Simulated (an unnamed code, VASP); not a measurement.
# C (Graphite) in two plane-wave programs

One calculation is typed for both programs; each brings its own data sets. How far apart do they land? The structure shown comes from an earlier run, which isn't shown and may have moved the atoms alone.

Method: plane waves, with VASP 6.6.1 beside it; PBEsol, in the unnamed code.

**1. Starting point**

It takes space group P6_3/mmc (No. 194, hexagonal). The conventional cell has a = 2.459 Å, b = 2.459 Å, c = 7.251 Å, α = 90.00°, β = 90.00°, γ = 120.00°. Nearest to C lie 3 C at 1.42 Å. Nearest to C lie 3 C at 1.42 Å.

**2. The unnamed code: elastic constants, PBEsol**

The unnamed code runs on its default PAW (the set named soft_2) files.

Elastic constants are differences of stresses under small strains, so they test the stress and the mesh.

input.yaml reads:

```yaml
crystal:
  lattice:
    - [2.4589079617, 0.0, 0.0]
    - [-1.2294539809, 2.1294767604, 0.0]
    - [0.0, 0.0, 7.2506021424]
  atoms:
    - { symbol: C, position: [0.0, 0.0, 0.25] }
    - { symbol: C, position: [0.0, 0.0, 0.75] }
    - { symbol: C, position: [0.3333333333, 0.6666666667, 0.25] }
    - { symbol: C, position: [0.6666666667, 0.3333333333, 0.75] }
kpoints:
  mp_grid: { grid: [18, 18, 6] }
hamiltonian:
  xc: pbesol
scf:
  occupations: { method: methfessel_paxton, width: 0.25 }
output:
  forces: true
  stress: true
  eigenvalues: true
elastic:
  mode: relaxed_ion
  stencil: two_point
  amplitude: 0.01
```

Started as:

```bash
$ dft run input.yaml --threads 4 --pin off --max-ram 16384MiB --backend cpu --events-out ev --progress --plain --runs-dir out
```

Numbers of over 12 decimals in the logs are rounded to 6 here.

The log of the run:

```text
Engine: dft, aarch64-unknown-linux-gnu
Pseudopotentials: kind: paw
Pseudopotential: C, paw, valence charge 4, recommended cutoff 420 eV (normal), C.paw
Functional definition: PBEsol
  exchange = pbesol_x
  correlation = pbesol_c
Crystal: 4 atoms, lattice volume = 37.966 Å³
Basis set: ecut = 420 eV, 727 PW (Γ), exchange–correlation on 36×36×100 points (8 copies of the dense FFT grid, shifted against one another)
Bands: 12, of which v1, the nominal top of the filled ones, is band 8 counted from 1 (7 counted from 0)
Symmetry: 24 space group operations
Space group: P63/mmc (ITA 194), of the structure as read, at distance tolerance 3.4e-5 Å
k-points: 148 of 1944
Non-local potential: C, projectors of the file, l = 0: 2, l = 1: 2, l = 2: 1
PAW form: soft (Blöchl's): semilocal exchange-correlation on the pseudo side does not see the compensation charge
PAW frozen core: C, regenerated for the run's functional, and the local potential with it (the file was generated under x = pbe(κ = 0.804, μ = 0.219515), c = pbe(β = 0.066725))
PAW one-centre angular grid: C, 110 points (default); XC on 64 Gauss nodes
Initial density: superposition of atomic densities (neutral atoms: chi_scale 0, normalization atom), corrected by the library's trained network
Initial wavefunctions: pseudopotential atomic-orbital guess
Functional: x = pbesol(κ = 0.804, μ = 0.123457), c = pbesol(β = 0.046)
SCF iter   1: F=—  HF=-986.762521 eV  |F-HF|=—  |Δ(HF+E_count)|=         —  Δρ=3.51e-3  dr2=2.35e-3  ethr=1.77e-3  ⟨swp⟩=4.6  Hψ=9485  notcnv=0
preconditioner: auto → none  [metal: Δε(μ)=0.004 eV  Ē_g=15.570 eV  σ=0.250 eV  W_gap=0.01  n_scr=4 (ndim 8)  ℏωp=24.1 eV  f_vac=0.068  D(μ)=0.10/eV (n_scr^D=0)  sad-step TF]
SCF iter   2: F=—  HF=-986.762804 eV  |F-HF|=—  |Δ(HF+E_count)|=   2.83e-4  S|Δr|=    0.00e0  Δρ=2.01e-3  dr2=8.85e-4  ethr=1.47e-5  ⟨swp⟩=1.8  Hψ=3561  notcnv=0
SCF iter   3: F=—  HF=-986.762853 eV  |F-HF|=—  |Δ(HF+E_count)|=   4.91e-5  S|Δr|=    0.00e0  Δρ=3.84e-4  dr2=4.51e-5  ethr=5.53e-6  ⟨swp⟩=2.4  Hψ=3030  notcnv=0
SCF iter   4: F=—  HF=-986.762831 eV  |F-HF|=—  |Δ(HF+E_count)|=   2.21e-5  S|Δr|=    0.00e0  Δρ=1.62e-4  dr2=6.45e-6  ethr=2.82e-7  ⟨swp⟩=2.0  Hψ=2854  notcnv=0
SCF iter   5: F=—  HF=-986.762832 eV  |F-HF|=—  |Δ(HF+E_count)|=   1.10e-6  S|Δr|=    0.00e0  Δρ=3.77e-5  dr2=2.23e-7  ethr=4.03e-8  ⟨swp⟩=2.7  Hψ=3093  notcnv=0
SCF iter   6: F=—  HF=-986.762832 eV  |F-HF|=—  |Δ(HF+E_count)|=   5.02e-8  S|Δr|=    0.00e0  Δρ=6.24e-6  dr2=8.64e-9  ethr=1.39e-9  ⟨swp⟩=2.6  Hψ=2862  notcnv=0
SCF iter   7: F=—  HF=-986.762832 eV  |F-HF|=—  |Δ(HF+E_count)|=   6.29e-9  S|Δr|=    0.00e0  Δρ=1.71e-6  dr2=4.01e-10  ethr=5.40e-11  ⟨swp⟩=2.5  Hψ=3038  notcnv=0
SCF iter   8: F=—  HF=-986.762832 eV  |F-HF|=—  |Δ(HF+E_count)|=  1.95e-10  S|Δr|=    0.00e0  Δρ=5.50e-8  dr2=5.11e-13  ethr=2.50e-12  ⟨swp⟩=2.3  Hψ=2943  notcnv=0
SCF iter   9: F=-986.762832 eV  HF=-986.762832 eV  |F-HF|=0.00e0  |Δ(HF+E_count)|=  7.96e-13  S|Δr|=    0.00e0  Δρ=9.12e-9  dr2=1.15e-14  ethr=1.00e-12  ⟨swp⟩=5.1  Hψ=6791  notcnv=0
SCF 1 converged in 9 iterations: F = -986.762832 eV  dr2 = 1.15e-14
  greatest PAW one-centre occupation: 0.672 electrons in one spin orbital (limit 2), on the C atom at site 1 (counted from 0), in its partial waves of l = 0
Crystal: 4 atoms, lattice volume = 37.586 Å³
Basis set: ecut = 420 eV, 719 PW (Γ), exchange–correlation on 36×36×100 points (8 copies of the dense FFT grid, shifted against one another)
Symmetry: 8 space group operations
k-points: 364 of 1944
Initial density: handed on by an earlier stage of this run
Initial wavefunctions: pseudopotential atomic-orbital guess (no wavefunctions were taken with the density)
iter 1 solved again at ethr=5.09e-5 eV; its pass at ethr=3.10e-3 eV (dr2=8.14e-3 eV) is discarded
[...]
preconditioner: auto → none  [metal: Δε(μ)=0.038 eV  Ē_g=15.694 eV  σ=0.250 eV  W_gap=0.13  n_scr=4 (ndim 8)  ℏωp=24.2 eV  f_vac=0.067  D(μ)=0.09/eV (n_scr^D=0)]
[...]
SCF 20 converged in 9 iterations: F = -986.762821 eV  dr2 = 7.60e-14
relax step   1: F+E_penalty+E_count = -986.76282076 eV  Δ(F+E_penalty+E_count) = +0.000e0 eV  max|allowed force component| = 1.818e-4 eV/Å  Δτ_max = 0.0000 Å  (9 SCF iters, accepted)
[...]
SCF 21 converged in 8 iterations: F = -986.762821 eV  dr2 = 7.59e-15
relax step   2: F+E_penalty+E_count = -986.76282080 eV  Δ(F+E_penalty+E_count) = -4.243e-8 eV  max|allowed force component| = 1.484e-5 eV/Å  Δτ_max = 0.0009 Å  (8 SCF iters, accepted)
iter 1 solved again at ethr=1.00e-12 eV; its pass at ethr=3.10e-3 eV (dr2=5.23e-11 eV) is discarded
SCF iter   1: F=—  HF=-986.762833 eV  |F-HF|=—  |Δ(HF+E_count)|=         —  Δρ=6.50e-7  dr2=5.99e-11  ethr=1.00e-12  ⟨swp⟩=2.5  Hψ=47806  notcnv=0
SCF iter   2: F=—  HF=-986.762821 eV  |F-HF|=—  |Δ(HF+E_count)|=   1.23e-5  S|Δr|=    0.00e0  Δρ=3.81e-7  dr2=3.35e-11  ethr=3.74e-13 (applied; sched 1.00e-12)  ⟨swp⟩=3.2  Hψ=14391  notcnv=0
SCF iter   3: F=—  HF=-986.762821 eV  |F-HF|=—  |Δ(HF+E_count)|=  6.96e-11  S|Δr|=    0.00e0  Δρ=2.25e-7  dr2=8.84e-12  ethr=2.09e-13 (applied; sched 1.00e-12)  ⟨swp⟩=2.7  Hψ=9855  notcnv=0
SCF iter   4: F=—  HF=-986.762821 eV  |F-HF|=—  |Δ(HF+E_count)|=  2.98e-11  S|Δr|=    0.00e0  Δρ=1.66e-7  dr2=4.40e-12  ethr=5.52e-14 (applied; sched 1.00e-12)  ⟨swp⟩=2.0  Hψ=6929  notcnv=0
SCF iter   5: F=—  HF=-986.762821 eV  |F-HF|=—  |Δ(HF+E_count)|=  2.30e-11  S|Δr|=    0.00e0  Δρ=1.04e-7  dr2=1.49e-12  ethr=2.75e-14 (applied; sched 1.00e-12)  ⟨swp⟩=2.4  Hψ=8692  notcnv=0
SCF iter   6: F=—  HF=-986.762821 eV  |F-HF|=—  |Δ(HF+E_count)|=  4.77e-12  S|Δr|=    0.00e0  Δρ=9.01e-8  dr2=1.16e-12  ethr=9.32e-15 (applied; sched 1.00e-12)  ⟨swp⟩=1.0  Hψ=6290  notcnv=0
SCF iter   7: F=—  HF=-986.762821 eV  |F-HF|=—  |Δ(HF+E_count)|=  6.37e-12  S|Δr|=    0.00e0  Δρ=6.32e-8  dr2=5.66e-13  ethr=7.24e-15 (applied; sched 1.00e-12)  ⟨swp⟩=2.0  Hψ=7412  notcnv=0
SCF iter   8: F=—  HF=-986.762821 eV  |F-HF|=—  |Δ(HF+E_count)|=  3.41e-12  S|Δr|=    0.00e0  Δρ=4.34e-8  dr2=2.72e-13  ethr=3.54e-15 (applied; sched 1.00e-12)  ⟨swp⟩=2.0  Hψ=7433  notcnv=0
SCF iter   9: F=-986.762821 eV  HF=-986.762821 eV  |F-HF|=6.82e-13  |Δ(HF+E_count)|=  2.16e-12  S|Δr|=    0.00e0  Δρ=1.87e-8  dr2=4.90e-14  ethr=1.00e-12  ⟨swp⟩=2.5  Hψ=23313  notcnv=0
SCF 22 converged in 9 iterations: F = -986.762821 eV  dr2 = 4.90e-14
SCF converged after 9 iterations
Stability not checked: this state was not tested for a lower state beside it, because cold or Methfessel-Paxton smearing, or corrected tetrahedra, fill the levels in a way that the test cannot read (fill_not_monotonic; see scf.lower_state_search)
Free energy (F): -986.762832 eV
Harris-Foulkes:  -986.762832 eV  (|F-HF|=0.00e0)
Internal energy: -986.762049 eV  (E = F + TS)
E sigma→0 (E₀):  -986.762636 eV
Entropy (-TS):   -0.000783 eV (-0.196 meV/atom)
Fermi energy:    6.127875 eV
Step filling:    the computed levels leave a gap of 0.0000 eV = 0.0 smearing widths at the electron count; against every level under it full and every level over it empty, smearing changes F+E_penalty+E_count by -0.871 meV and its σ→0 estimate by -0.675 meV
--- Per-component energies (eV) ---
  E_band       = -48.264140
  E_kinetic    = 363.232176
  E_local      = -697.329056  (includes V_loc(G=0)·N_el)
  E_nonlocal   = 109.672337
  E_hartree    = 220.257447
  E_xc         = -190.335181
  E_vxc        = -236.549067  (∫ρ·V_xc dr)
  E_paw        = -381.922745  (= ΣΔE_a)
  E_vpaw       = -27.805458  (= ΣTr[D̂ρ^β])
  E_aug_tail   = 0.000034  (compensation charges beyond the density's cutoff)
  E_ewald      = -410.421462
  E_core_change = 0.084402  (= ΣΔE_core)
  E_smearing   = -0.000783  (= −TS)
  E_closure    = 0.000000  (closes the sum)
  Σ components = -986.762832   (vs F -986.762832, Δ=0.00e0)
--- Forces (eV/Å), atoms counted from 1 ---
  atom   1  C      0.00000000     0.00000000    -0.00000000
  atom   2  C     -0.00000000    -0.00000000     0.00000000
  atom   3  C      0.00000000    -0.00000000     0.00000000
  atom   4  C      0.00000000     0.00000000    -0.00000000
  max |Σ_I F_I| component: 7.40e-17 eV/Å
--- Stress (GPa, compression-positive) ---
       -0.005421      -0.000000       0.000000
       -0.000000      -0.005421       0.000000
        0.000000       0.000000       0.018028
  P = ⅓ Tr σ = 0.0024 GPa (0.024 kbar)
--- Band table (eV; the first three rows and the last of 148) ---
  k-point 0: bands = [... 4 lower, 3.1384, 3.1384, 3.1462, 3.1462, 9.6490, 14.4879, 14.4879, 14.5118]
  k-point 1: bands = [... 4 lower, 3.1397, 3.1397, 3.1460, 3.1460, 9.9118, 14.2355, 14.4902, 14.4902]
  k-point 2: bands = [... 4 lower, 3.1409, 3.1409, 3.1446, 3.1446, 10.6513, 13.0337, 14.4936, 14.4936]
  k-point 147: bands = [... 4 lower, -4.5252, -4.5252, 6.1259, 6.1259, 6.1354, 6.1354, 16.1778, 16.1778]
--- Elastic constants: 3 strain directions × 2 members + reference (group order 24) ---
  dense FFT box of the reference and of every strained cell: 18×18×50
  strains applied: 11, 33, 23; error gains: componentwise 1.00 (the most a stress slope's error grows in a printed constant), spectral 1.41 (1 for all six strains in a standard setting)
  C = ∂σ_k/∂η_j (tension-positive GPa; Voigt order 11 22 33 23 13 12):
       978.423    190.011     -0.854      0.000     -0.000      0.000
       190.011    978.423     -0.854     -0.000      0.000      0.000
        -0.800     -0.800      8.646      0.000     -0.000      0.000
        -0.000      0.000      0.000      1.351     -0.000     -0.000
        -0.000      0.000     -0.000     -0.000      1.351     -0.000
        -0.000      0.000     -0.000      0.000      0.000    394.206
  reference stress σ⁰ (GPa):      0.005      0.005     -0.018     -0.000     -0.000      0.000
  C* (energy form; C + prestress term) asymmetry max|C*_kj − C*_jk| = 3.057e-2 GPa — a small one proves nothing (zero by symmetry where the batch's group is 432, −43m or m−3m); a large one is finite-difference/SCF noise where every solve meets its electron count
  moduli (Voigt/Reuss/Hill, GPa): K = 260.25/8.50/134.37   G = 197.86/3.05/100.45   E = 241.24   ν = 0.201
  mechanically stable: yes (min eigenvalue of sym C = 1.35 GPa)
  harmonic check of the ions' relaxations: strain 23: 1 pair too noisy to judge: this check cannot speak for C14 to C64 (a tighter `scf.convergence.dr2_threshold` may let it)
  the stresses are not corrected for the forces that the relaxations left standing (`elastic.f_tol`)
  strain η (Voigt 11):  stress-route row diagonal C_11 = 978.42 GPa, energy-path curvature d²(F+E_count+ΔE)/dδ²/Ω₀ = 978.27 GPa
         δ    σ_11 (GPa)             F (eV)   n_scf  n_hpsi   n_pw
    -1.000e-2     -10.0419        -986.7510713       9   95824    752   relax 6 steps, max|allowed force component| 2.78e-5 eV/Å
     1.000e-2       9.5266        -986.7514286       9   96397    765   relax 3 steps, max|allowed force component| 2.98e-5 eV/Å
  strain η (Voigt 33):  stress-route row diagonal C_33 = 8.65 GPa, energy-path curvature d²(F+E_count+ΔE)/dδ²/Ω₀ = 8.52 GPa
         δ    σ_33 (GPa)             F (eV)   n_scf  n_hpsi   n_pw
    -1.000e-2      -0.1121        -986.7626534       8   41776    752   relax 0 steps, max|allowed force component| 2.78e-16 eV/Å
     1.000e-2       0.0608        -986.7627644       6   36398    766   relax 0 steps, max|allowed force component| 4.90e-16 eV/Å
  strain η (Voigt 23):  stress-route row diagonal C_44 = 1.35 GPa, energy-path curvature d²(F+E_count+ΔE)/dδ²/Ω₀ = 1.36 GPa
         δ    σ_23 (GPa)             F (eV)   n_scf  n_hpsi   n_pw
    -1.000e-2      -0.0135        -986.7628208       9  138733    757   relax 4 steps, max|allowed force component| 2.74e-5 eV/Å
     1.000e-2       0.0135        -986.7628208       9  139587    757   relax 2 steps, max|allowed force component| 1.48e-5 eV/Å
```

Run time: 70 s. Hardware: 4 threads of Arm Neoverse V1, shared host; peak memory 0.54 GiB.

In the SCF lines HF is the Harris–Foulkes energy and dr2 the Hartree energy of the density residual, in eV; the loop may stop once dr2 is under the threshold and the program's other checks hold. Hψ counts applications of the Hamiltonian.

(Continued in part 2 of 2.)

[Lines on the potential files, build, host, timing and source positions are cut from VASP's logs without a mark.]

[Logs are printed without paths, hosts, clocks, repeated set-up lines and the standing remarks that a program may print on its own settings, such as how far it seeks lower states.]

[Hosts, paths, dates, database ids (printed as entryN), source tags and the programs' standing remarks are cut or masked in the printed files.]

[VASP runs that did not converge can be left out without a line of their own.]
